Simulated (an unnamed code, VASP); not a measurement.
# KI: VASP beside the unnamed code, part 2 of 2

Aim: how closely do two programs agree when they are given the same cell, functional and k mesh? The cell is taken from a series of runs on this material, whose earlier steps may have relaxed, scaled, displaced or heated it; both programs get it as it stands.

VASP 6.6.1 and the unnamed code.

So far: Set-up; the unnamed code: zone-centre phonons, PBE.

### 3. VASP: zone-centre phonons, PBE

Level of this step: PBE; plane waves and PAW (K_sv, I) (VASP).

The same cell, functional and mesh now go to VASP, with its own data sets.

Lines of VASP's logs that name or quote its potential files are left out.

INCAR reads:

```
SYSTEM = KI
PREC = Accurate
ENCUT = 500
EDIFF = 1E-08
NELM = 120
ISMEAR = 0
SIGMA = 0.01
LREAL = .FALSE.
ALGO = Normal
GGA = PE
NBANDS = 14
LORBIT = 11
LWAVE = .FALSE.
LCHARG = .FALSE.
ISIF = 2
IBRION = 8
LEPSILON = .TRUE.
LASPH = .TRUE.
GGA_COMPAT = .FALSE.
EFERMI = MIDGAP
KPAR = 2
```

POSCAR reads:

```
KI
1.0
    0.0000000000      3.5327750000      3.5327750000
    3.5327750000      0.0000000000      3.5327750000
    3.5327750000      3.5327750000      0.0000000000
K I
1 1
Direct
    0.0000000000      0.0000000000      0.0000000000
    0.5000000000      0.5000000000      0.5000000000
```

KPOINTS reads:

```
Automatic mesh
0
Gamma
8 8 8
0 0 0
```

The projector-augmented-wave data sets are K_sv and I (PBE family, release 64).

Run with:

```
mpirun -np 2 vasp_std
```

Numbers of over 12 decimals in the logs are rounded to 6 here.

Log:

```text
[banner, memory and clock lines left out]
running    2 mpi-ranks, on    1 nodes
 distrk:  each k-point on    1 cores,    2 groups
 distr:  one band on    1 cores,    1 groups

 POSCAR found type information on POSCAR K I
 POSCAR found :  2 types and       2 ions
 LDA part: xc-table for (Slater+PW92), standard interpolation
 POSCAR, INCAR and KPOINTS ok, starting setup
 FFT: planning ... GRIDC
 FFT: planning ... GRID_SOFT
 FFT: planning ... GRID
 WAVECAR not read
 entering main loop
       N       E                     dE             d eps       ncg     rms          rms(c)
DAV:   1     0.907408872097E+02    0.90741E+02   -0.64010E+03   812   0.941E+02
DAV:   2     0.109452149489E+00   -0.90631E+02   -0.84122E+02  1056   0.219E+02
DAV:   3    -0.537476131476E+01   -0.54842E+01   -0.54599E+01  1128   0.486E+01
DAV:   4    -0.563507945920E+01   -0.26032E+00   -0.26025E+00  1312   0.959E+00
DAV:   5    -0.563705282913E+01   -0.19734E-02   -0.19733E-02  1102   0.830E-01    0.306E+00
DAV:   6    -0.555439484904E+01    0.82658E-01   -0.10579E-01   980   0.191E+00    0.220E+00
DAV:   7    -0.555044558494E+01    0.39493E-02   -0.12297E-01  1046   0.181E+00    0.793E-01
DAV:   8    -0.555562809884E+01   -0.51825E-02   -0.13175E-02   900   0.762E-01    0.117E-01
DAV:   9    -0.555611126531E+01   -0.48317E-03   -0.91232E-04  1082   0.184E-01    0.787E-02
DAV:  10    -0.555626975803E+01   -0.15849E-03   -0.14895E-04   926   0.682E-02    0.221E-02
DAV:  11    -0.555631816077E+01   -0.48403E-04   -0.62554E-05   848   0.477E-02    0.154E-02
DAV:  12    -0.555631855485E+01   -0.39409E-06   -0.34136E-06  1088   0.148E-02    0.112E-02
DAV:  13    -0.555631877222E+01   -0.21736E-06   -0.44862E-07   842   0.387E-03    0.455E-03
DAV:  14    -0.555631898058E+01   -0.20836E-06   -0.34025E-07   920   0.301E-03    0.140E-03
DAV:  15    -0.555631889686E+01    0.83723E-07   -0.20878E-08   986   0.107E-03    0.825E-04
DAV:  16    -0.555631892939E+01   -0.32535E-07   -0.16152E-09   544   0.243E-04    0.243E-04
DAV:  17    -0.555631893830E+01   -0.89130E-08   -0.62416E-10   442   0.136E-04
   1 F= -.55563189E+01 E0= -.55563189E+01  d E =0.000000E+00
 Linear response reoptimize wavefunctions to high precision
DAV:   1    -0.555631893697E+01    0.13383E-08   -0.74972E-11   544   0.561E-05
DAV:   2    -0.555631893703E+01   -0.60936E-10   -0.22164E-11   448   0.270E-05
 Linear response G [H, r] |phi>, progress :
  Direction:   1
       N       E                     dE             d eps       ncg     rms
RMM:   2    -0.615989046385E+02    0.40114E+00   -0.77800E+00  1585   0.201E+01
RMM:   3    -0.620633417333E+02   -0.46444E+00   -0.25644E+00  1902   0.653E+00
RMM:   4    -0.621186048314E+02   -0.55263E-01   -0.76292E-01  1923   0.239E+00
RMM:   5    -0.621343978138E+02   -0.15793E-01   -0.18992E-01  1933   0.110E+00
RMM:   6    -0.621385057860E+02   -0.41080E-02   -0.44286E-02  1950   0.515E-01
RMM:   7    -0.621396259067E+02   -0.11201E-02   -0.11185E-02  1972   0.249E-01
RMM:   8    -0.621398546185E+02   -0.22871E-03    0.17007E-02  1975   0.118E-01
RMM:   9    -0.621399061618E+02   -0.51543E-04    0.39236E-03  1999   0.597E-02
RMM:  10    -0.621399192610E+02   -0.13099E-04    0.52672E-03  1953   0.276E-02
RMM:  11    -0.621399214680E+02   -0.22070E-05    0.14137E-03  1932   0.149E-02
RMM:  12    -0.621399218867E+02   -0.41873E-06    0.57871E-04  1888   0.828E-03
RMM:  13    -0.621399216166E+02    0.27007E-06    0.57122E-04  1836   0.478E-03
RMM:  14    -0.621399215870E+02    0.29683E-07    0.64769E-04  1738   0.308E-03
RMM:  15    -0.621399218876E+02   -0.30061E-06    0.61724E-04  1584   0.211E-03
RMM:  16    -0.621399215018E+02    0.38573E-06    0.59335E-04  1450   0.161E-03
RMM:  17    -0.621399218748E+02   -0.37293E-06    0.63101E-04  1323   0.133E-03
RMM:  18    -0.621399215788E+02    0.29598E-06    0.64595E-04  1260   0.117E-03
RMM:  19    -0.621399218706E+02   -0.29180E-06    0.63707E-04  1200   0.108E-03
RMM:  20    -0.621399215827E+02    0.28785E-06    0.61638E-04  1171   0.103E-03
RMM:  21    -0.621399217399E+02   -0.15715E-06    0.63660E-04  1087   0.992E-04
RMM:  22    -0.621399216092E+02    0.13066E-06    0.62704E-04  1056   0.974E-04
RMM:  23    -0.621399217510E+02   -0.14181E-06    0.61594E-04  1019   0.961E-04
 Linear response G [H, r] |phi>, progress :
  Direction:   2
       N       E                     dE             d eps       ncg     rms
RMM:   1    -0.600666805951E+02   -0.60067E+02    0.40158E+02  1618   0.959E+01
RMM:   2    -0.598928308051E+02    0.17385E+00   -0.74311E+00  1571   0.205E+01
RMM:   3    -0.602549632266E+02   -0.36213E+00   -0.17771E+00  1891   0.616E+00
RMM:   4    -0.602907245532E+02   -0.35761E-01   -0.43435E-01  1925   0.203E+00
RMM:   5    -0.603020887696E+02   -0.11364E-01   -0.10162E-01  1933   0.884E-01
RMM:   6    -0.603044889681E+02   -0.24002E-02   -0.23175E-02  1943   0.402E-01
RMM:   7    -0.603051341271E+02   -0.64516E-03   -0.65179E-03  1962   0.193E-01
[...]
RMM:  14    -0.447805169251E+00   -0.97575E-10   -0.11357E-06  1116   0.609E-05
RMM:  15    -0.447805169251E+00   -0.41345E-12    0.20984E-07   987   0.464E-05
RMM:  16    -0.447805169278E+00   -0.26103E-10   -0.11227E-07   904   0.430E-05
RMM:  17    -0.447805169287E+00   -0.91044E-11    0.55485E-10   863   0.422E-05
 change of polarisation eV/A/(eV/A) component  3 :     0.080    -0.115     0.896
[...]
RMM:  10    -0.535238653421E+00   -0.14963E-04    0.69752E-06  4052   0.769E-03    0.414E-03
RMM:  11    -0.535245267159E+00   -0.66137E-05    0.15817E-05  3722   0.405E-03    0.248E-04
RMM:  12    -0.535235277531E+00    0.99896E-05    0.10658E-05  4124   0.179E-03    0.599E-04
RMM:  13    -0.535232465902E+00    0.28116E-05    0.81576E-06  3951   0.844E-04    0.605E-05
RMM:  14    -0.535230952652E+00    0.15132E-05    0.49922E-06  3853   0.397E-04    0.654E-05
RMM:  15    -0.535230333919E+00    0.61873E-06    0.31451E-06  3266   0.186E-04    0.179E-05
RMM:  16    -0.535230102689E+00    0.23123E-06    0.16508E-06  2515   0.102E-04    0.151E-05
RMM:  17    -0.535230104932E+00   -0.22426E-08    0.96296E-07  2084   0.703E-05    0.187E-05
RMM:  18    -0.535229884932E+00    0.22000E-06    0.55417E-07  1995   0.576E-05    0.585E-06
 change of polarisation eV/A/(eV/A) component  2 :     0.089     0.913    -0.026
 dielectric tensor                  component  2 :     0.183     2.874    -0.054
 Linear response to external field, progress :
  Direction:   3
       N       E                     dE             d eps       ncg     rms          rms(c)
RMM:   1    -0.514821138243E+00   -0.51482E+00   -0.92387E-01  3720   0.331E+00
RMM:   2    -0.532920490771E+00   -0.18099E-01   -0.64492E-02  3534   0.914E-01    0.177E+00
RMM:   3    -0.476608658594E+00    0.56312E-01   -0.80374E-02  3066   0.135E+00    0.844E-01
RMM:   4    -0.502298825830E+00   -0.25690E-01   -0.81925E-02  3101   0.127E+00    0.198E-01
RMM:   5    -0.528470229291E+00   -0.26171E-01   -0.10618E-02  3501   0.466E-01    0.711E-02
RMM:   6    -0.532353359761E+00   -0.38831E-02   -0.35125E-03  3836   0.198E-01    0.353E-02
RMM:   7    -0.534526746069E+00   -0.21734E-02   -0.79247E-04  3696   0.802E-02    0.239E-02
RMM:   8    -0.535104951683E+00   -0.57821E-03   -0.35320E-04  3640   0.374E-02    0.738E-03
RMM:   9    -0.535223831089E+00   -0.11888E-03   -0.10077E-04  4045   0.163E-02    0.521E-03
RMM:  10    -0.535239626343E+00   -0.15795E-04   -0.29257E-05  4043   0.789E-03    0.383E-03
RMM:  11    -0.535244283855E+00   -0.46575E-05   -0.22843E-06  3794   0.403E-03    0.384E-04
RMM:  12    -0.535234840140E+00    0.94437E-05    0.17866E-06  4124   0.183E-03    0.642E-04
RMM:  13    -0.535232827589E+00    0.20126E-05    0.11469E-06  3933   0.845E-04    0.773E-05
RMM:  14    -0.535230720312E+00    0.21073E-05    0.23155E-06  3906   0.407E-04    0.416E-05
RMM:  15    -0.535230387206E+00    0.33311E-06    0.80779E-07  3286   0.192E-04    0.188E-05
RMM:  16    -0.535230099714E+00    0.28749E-06    0.80210E-07  2547   0.106E-04    0.150E-05
RMM:  17    -0.535230083924E+00    0.15790E-07    0.25192E-07  2060   0.716E-05    0.162E-05
RMM:  18    -0.535229857093E+00    0.22683E-06    0.27627E-07  2058   0.594E-05    0.746E-06
 change of polarisation eV/A/(eV/A) component  3 :     0.000     0.050     0.913
 dielectric tensor                  component  3 :     0.001     0.102     2.874
 Linear response DOF=           2
 Linear response progress:
  Degree of freedom:   1/  2
       N       E                     dE             d eps       ncg     rms          rms(c)
RMM:   1    -0.315381311037E+00   -0.31538E+00    0.22530E-01  2544   0.399E+00
RMM:   2    -0.316927031508E+00   -0.15457E-02   -0.28187E-02  2918   0.100E+00    0.327E-02
RMM:   3    -0.319234768110E+00   -0.23077E-02   -0.51136E-03  3600   0.312E-01    0.402E-02
RMM:   4    -0.319338297124E+00   -0.10353E-03   -0.10677E-04  3568   0.535E-02    0.356E-02
RMM:   5    -0.319436138301E+00   -0.97841E-04   -0.22421E-05  3257   0.292E-02    0.564E-03
RMM:   6    -0.319448724076E+00   -0.12586E-04   -0.42052E-06  3881   0.104E-02    0.308E-03
RMM:   7    -0.319453918331E+00   -0.51943E-05   -0.11116E-06  3719   0.433E-03    0.104E-03
RMM:   8    -0.319455821450E+00   -0.19031E-05    0.56914E-07  4050   0.184E-03    0.677E-04
RMM:   9    -0.319457773780E+00   -0.19523E-05    0.73051E-07  3671   0.100E-03    0.146E-04
RMM:  10    -0.319457821039E+00   -0.47259E-07    0.72160E-07  4008   0.491E-04    0.519E-05
RMM:  11    -0.319457552873E+00    0.26817E-06    0.12347E-06  3830   0.261E-04    0.283E-05
RMM:  12    -0.319457626236E+00   -0.73363E-07    0.45481E-07  4045   0.142E-04    0.127E-05
RMM:  13    -0.319457599144E+00    0.27092E-07    0.36920E-07  4168   0.832E-05    0.130E-05
RMM:  14    -0.319457604388E+00   -0.52436E-08    0.19696E-07  3815   0.514E-05    0.178E-05
RMM:  15    -0.319457620476E+00   -0.16088E-07    0.87845E-08  3511   0.353E-05    0.165E-05
RMM:  16    -0.319457595911E+00    0.24565E-07    0.62402E-08  3673   0.241E-05    0.132E-05
RMM:  17    -0.319457594228E+00    0.16834E-08    0.44585E-08  3120   0.164E-05    0.130E-05
 first order change of Fermi-energy  -0.13179E-03
 force on displaced ion       1 direction 1 :  -1.094   0.000   0.000
 Born effective charge ion    1 direction 1 :   1.141   0.000   0.000
 Linear response progress:
  Degree of freedom:   2/  2
       N       E                     dE             d eps       ncg     rms          rms(c)
RMM:   1    -0.858552553861E-01   -0.85855E-01    0.60604E-02  3665   0.974E-01
RMM:   2    -0.857209855192E-01    0.13427E-03   -0.17652E-03  2958   0.226E-01    0.386E-02
RMM:   3    -0.860748446343E-01   -0.35386E-03   -0.23297E-04  3193   0.662E-02    0.294E-02
RMM:   4    -0.863675675491E-01   -0.29272E-03   -0.48848E-05  3261   0.274E-02    0.108E-02
RMM:   5    -0.865597527838E-01   -0.19219E-03   -0.16969E-05  3171   0.162E-02    0.468E-03
RMM:   6    -0.865785559705E-01   -0.18803E-04   -0.37454E-06  3336   0.782E-03    0.243E-03
RMM:   7    -0.865738834623E-01    0.46725E-05   -0.61979E-06  3794   0.257E-03    0.489E-04
RMM:   8    -0.865735563516E-01    0.32711E-06    0.24445E-05  3652   0.120E-03    0.238E-04
RMM:   9    -0.865726386824E-01    0.91767E-06    0.43743E-06  3859   0.550E-04    0.226E-04
RMM:  10    -0.865731945052E-01   -0.55582E-06    0.77846E-06  4016   0.240E-04    0.445E-05
RMM:  11    -0.865731549201E-01    0.39585E-07    0.74076E-07  4031   0.981E-05    0.445E-05
RMM:  12    -0.865731345721E-01    0.20348E-07    0.12801E-06  3760   0.513E-05    0.949E-06
RMM:  13    -0.865731277758E-01    0.67963E-08   -0.52511E-08  3833   0.268E-05    0.187E-05
 first order change of Fermi-energy   0.42931E-03
 force on displaced ion       2 direction 1 :  -1.090   0.000   0.000
 Born effective charge ion    2 direction 1 :  -1.142   0.000   0.000
 Born effective charges drift removed
 Linear response finished
```

From OUTCAR (step 3):

```text
ion  position               nearest neighbor table
   1  0.000  0.000  0.000-   2 3.53   2 3.53   2 3.53   2 3.53   2 3.53   2 3.53
   2  0.500  0.500  0.500-   1 3.53   1 3.53   1 3.53   1 3.53   1 3.53   1 3.53

  LATTYP: Found a face centered cubic cell.
 ALAT       =     7.0655500000

 Subroutine GETGRP returns: Found 48 space group operations
 (whereof 48 operations were pure point group operations)

The static configuration has the point symmetry O_h .

 Found     29 irreducible k-points:

   k-points           NKPTS =     29   k-points in BZ     NKDIM =     29   number of bands    NBANDS=     14

   dimension x,y,z NGX =    36 NGY =   36 NGZ =   36
   dimension x,y,z NGXF=    72 NGYF=   72 NGZF=   72

   ENCUT  =  500.0 eV  36.75 Ry    6.06 a.u.   9.11  9.11  9.11*2*pi/ulx,y,z

   NELECT =      16.0000    total number of electrons

 k-points in reciprocal lattice and weights: Automatic mesh
   0.00000000  0.00000000  0.00000000       0.002
   0.12500000  0.00000000  0.00000000       0.016
   0.25000000  0.00000000  0.00000000       0.016
   0.37500000  0.00000000  0.00000000       0.016
   0.50000000  0.00000000  0.00000000       0.008
   0.12500000  0.12500000  0.00000000       0.012
   0.25000000  0.12500000  0.00000000       0.047
   0.37500000  0.12500000  0.00000000       0.047
   0.50000000  0.12500000  0.00000000       0.047
[...]
-0.37500000  0.50000000  0.12500000       0.023
  -0.25000000  0.50000000  0.25000000       0.012

 average (electrostatic) potential at core
       1 -36.2007       2 -94.1618

  Total        0.3369221      0.3369221      0.3369221      0.0000000     -0.0000000      0.0000000
  in kB        6.1215612      6.1215612      6.1215612      0.0000000     -0.0000000      0.0000000
  external PRESSURE =       6.1215612 kB  Pullay stress =       0.0000000 kB

  energy-cutoff  :      500.00
  volume of cell :       88.18
      direct lattice vectors                 reciprocal lattice vectors
     0.000000000  3.532775000  3.532775000    -0.141531799  0.141531799  0.141531799
     3.532775000  0.000000000  3.532775000     0.141531799 -0.141531799  0.141531799
     3.532775000  3.532775000  0.000000000     0.141531799  0.141531799 -0.141531799

 POSITION                                       TOTAL-FORCE (eV/Angst)
 -----------------------------------------------------------------------------------
      0.00000      0.00000      0.00000         0.000000      0.000000     -0.000000
      3.53277      3.53277      3.53277         0.000000     -0.000000      0.000000
 -----------------------------------------------------------------------------------
    total drift:                                0.000000      0.000000      0.000000

 MACROSCOPIC STATIC DIELECTRIC TENSOR (including local field effects in DFT)
 ------------------------------------------------------
           2.873670     0.000000     0.000000
          -0.000000     2.873670     0.000000
          -0.000000    -0.000000     2.873670
 ------------------------------------------------------

 PIEZOELECTRIC TENSOR (including local field effects)  for field in x, y, z        (C/m^2)
          XX          YY          ZZ          XY          YZ          ZX
  --------------------------------------------------------------------------------
  x     0.00000     0.00000     0.00000     0.00000     0.00000     0.00000
  y     0.00000     0.00000     0.00000     0.00000     0.00000     0.00000
  z     0.00000     0.00000     0.00000     0.00000     0.00000     0.00000

 BORN EFFECTIVE CHARGES (including local field effects) (in |e|, cummulative output)
 ---------------------------------------------------------------------------------
 ion    1
    1     1.14154    -0.00000    -0.00000
    2     0.00000     1.14154     0.00000
    3     0.00000    -0.00000     1.14154
 ion    2
    1    -1.14154     0.00000     0.00000
    2    -0.00000    -1.14154     0.00000
    3     0.00000     0.00000    -1.14154

 Eigenvectors and eigenvalues of the dynamical matrix
 ----------------------------------------------------

   1 f  =    2.989435 THz    18.783173 2PiTHz   99.716813 cm-1    12.363304 meV
             X         Y         Z           dx          dy          dz
      0.000000  0.000000  0.000000    -0.112399   -0.271080   -0.823953
      3.532775  3.532775  3.532775     0.062294    0.150238    0.456652

   2 f  =    2.989435 THz    18.783173 2PiTHz   99.716813 cm-1    12.363304 meV
             X         Y         Z           dx          dy          dz
      0.000000  0.000000  0.000000     0.534785    0.632486   -0.281040
      3.532775  3.532775  3.532775    -0.296389   -0.350537    0.155758

   3 f  =    2.989435 THz    18.783173 2PiTHz   99.716813 cm-1    12.363304 meV
             X         Y         Z           dx          dy          dz
      0.000000  0.000000  0.000000    -0.682926    0.539902   -0.084466
      3.532775  3.532775  3.532775     0.378492   -0.299225    0.046813

   4 f/i=    0.001917 THz     0.012043 2PiTHz    0.063937 cm-1     0.007927 meV
             X         Y         Z           dx          dy          dz
      0.000000  0.000000  0.000000     0.479730    0.069032    0.008802
      3.532775  3.532775  3.532775     0.865592    0.124557    0.015881

   5 f/i=    0.001917 THz     0.012043 2PiTHz    0.063937 cm-1     0.007927 meV
             X         Y         Z           dx          dy          dz
      0.000000  0.000000  0.000000     0.031980   -0.273140    0.399193
      3.532775  3.532775  3.532775     0.057703   -0.492835    0.720278

   6 f/i=    0.001917 THz     0.012043 2PiTHz    0.063937 cm-1     0.007927 meV
             X         Y         Z           dx          dy          dz
      0.000000  0.000000  0.000000    -0.061807    0.394478    0.274865
      3.532775  3.532775  3.532775    -0.111521    0.711770    0.495947

 MACROSCOPIC STATIC DIELECTRIC TENSOR IONIC CONTRIBUTION
 ------------------------------------------------------
           2.448630     0.000000    -0.000000
           0.000000     2.448630    -0.000000
          -0.000000    -0.000000     2.448630
 ------------------------------------------------------

 ELASTIC MODULI CONTR FROM IONIC RELAXATION (kBar)
 Direction    XX          YY          ZZ          XY          YZ          ZX
 --------------------------------------------------------------------------------
 XX           0.0000      0.0000      0.0000      0.0000      0.0000      0.0000
 YY           0.0000      0.0000      0.0000      0.0000      0.0000      0.0000
 ZZ           0.0000      0.0000      0.0000      0.0000      0.0000      0.0000
 XY           0.0000      0.0000      0.0000      0.0000      0.0000      0.0000
 YZ           0.0000      0.0000      0.0000      0.0000      0.0000      0.0000
 ZX           0.0000      0.0000      0.0000      0.0000      0.0000      0.0000
 --------------------------------------------------------------------------------

 PIEZOELECTRIC TENSOR IONIC CONTR  for field in x, y, z        (C/m^2)
          XX          YY          ZZ          XY          YZ          ZX
  --------------------------------------------------------------------------------
  x     0.00000     0.00000     0.00000     0.00000     0.00000     0.00000
  y     0.00000     0.00000     0.00000     0.00000     0.00000     0.00000
  z     0.00000     0.00000     0.00000     0.00000     0.00000     0.00000
```

### 4. Differences

Known differences besides the potentials themselves: fixed occupations in the unnamed code, narrow Gaussian smearing in VASP; the data sets hold 26 valence electrons in the unnamed code (on its PAW soft_1 files) and 16 in VASP; the cutoff is 420 eV in the unnamed code and 500 eV in VASP. Total energies have different zeros and are not compared.

Compared:

```tsv
quantity	unnamed code	VASP	difference
ε∞ xx	2.87	2.87	-0.02 %
ε∞ yy	2.87	2.87	-0.02 %
ε∞ zz	2.87	2.87	-0.02 %
Born charge of K1 (mean of the diagonal) (e)	1.14	1.14	0.00
Born charge of I2 (mean of the diagonal) (e)	-1.14	-1.14	0.00
optical mode 1 to 3 (cm⁻¹)	99.1	99.7	-0.59 %
```

Modes are paired by rising frequency, not by their patterns, so a pair may set unlike modes beside each other; they are those without the splitting of longitudinal modes.

### 5. Summary of results

```json
{
  "r.m.s. difference of the optical zone-centre modes, each program's sorted by frequency (zone-centre phonons, PBE)": "0.59 cm⁻¹",
  "difference in optical mode 1 to 3 (zone-centre phonons, PBE)": "-0.6 %"
}
```

**Reading.** The r.m.s. difference of the optical zone-centre modes, each program's sorted by frequency is 0.59 cm⁻¹ (zone-centre phonons, PBE). The data sets hold unlike numbers of valence electrons (26 in the unnamed code and 16 in VASP), so part of the differences may come from the potentials. Among the rows given in per cent, the largest difference of the zone-centre phonons, PBE pair is in optical mode 1 to 3, -0.6 %. Such differences can come from data sets, numerical settings and the points named under the comparisons, not from the functional's error against experiment.

[Lines on the potential files, build, host, timing and source positions are cut from VASP's logs without a mark.]

[Logs are printed without paths, hosts, clocks, repeated set-up lines and the standing remarks that a program may print on its own settings, such as how far it seeks lower states.]

[Hosts, paths, dates, database ids (printed as entryN), source tags and the programs' standing remarks are cut or masked in the printed files.]

[VASP runs that did not converge can be left out without a line of their own.]
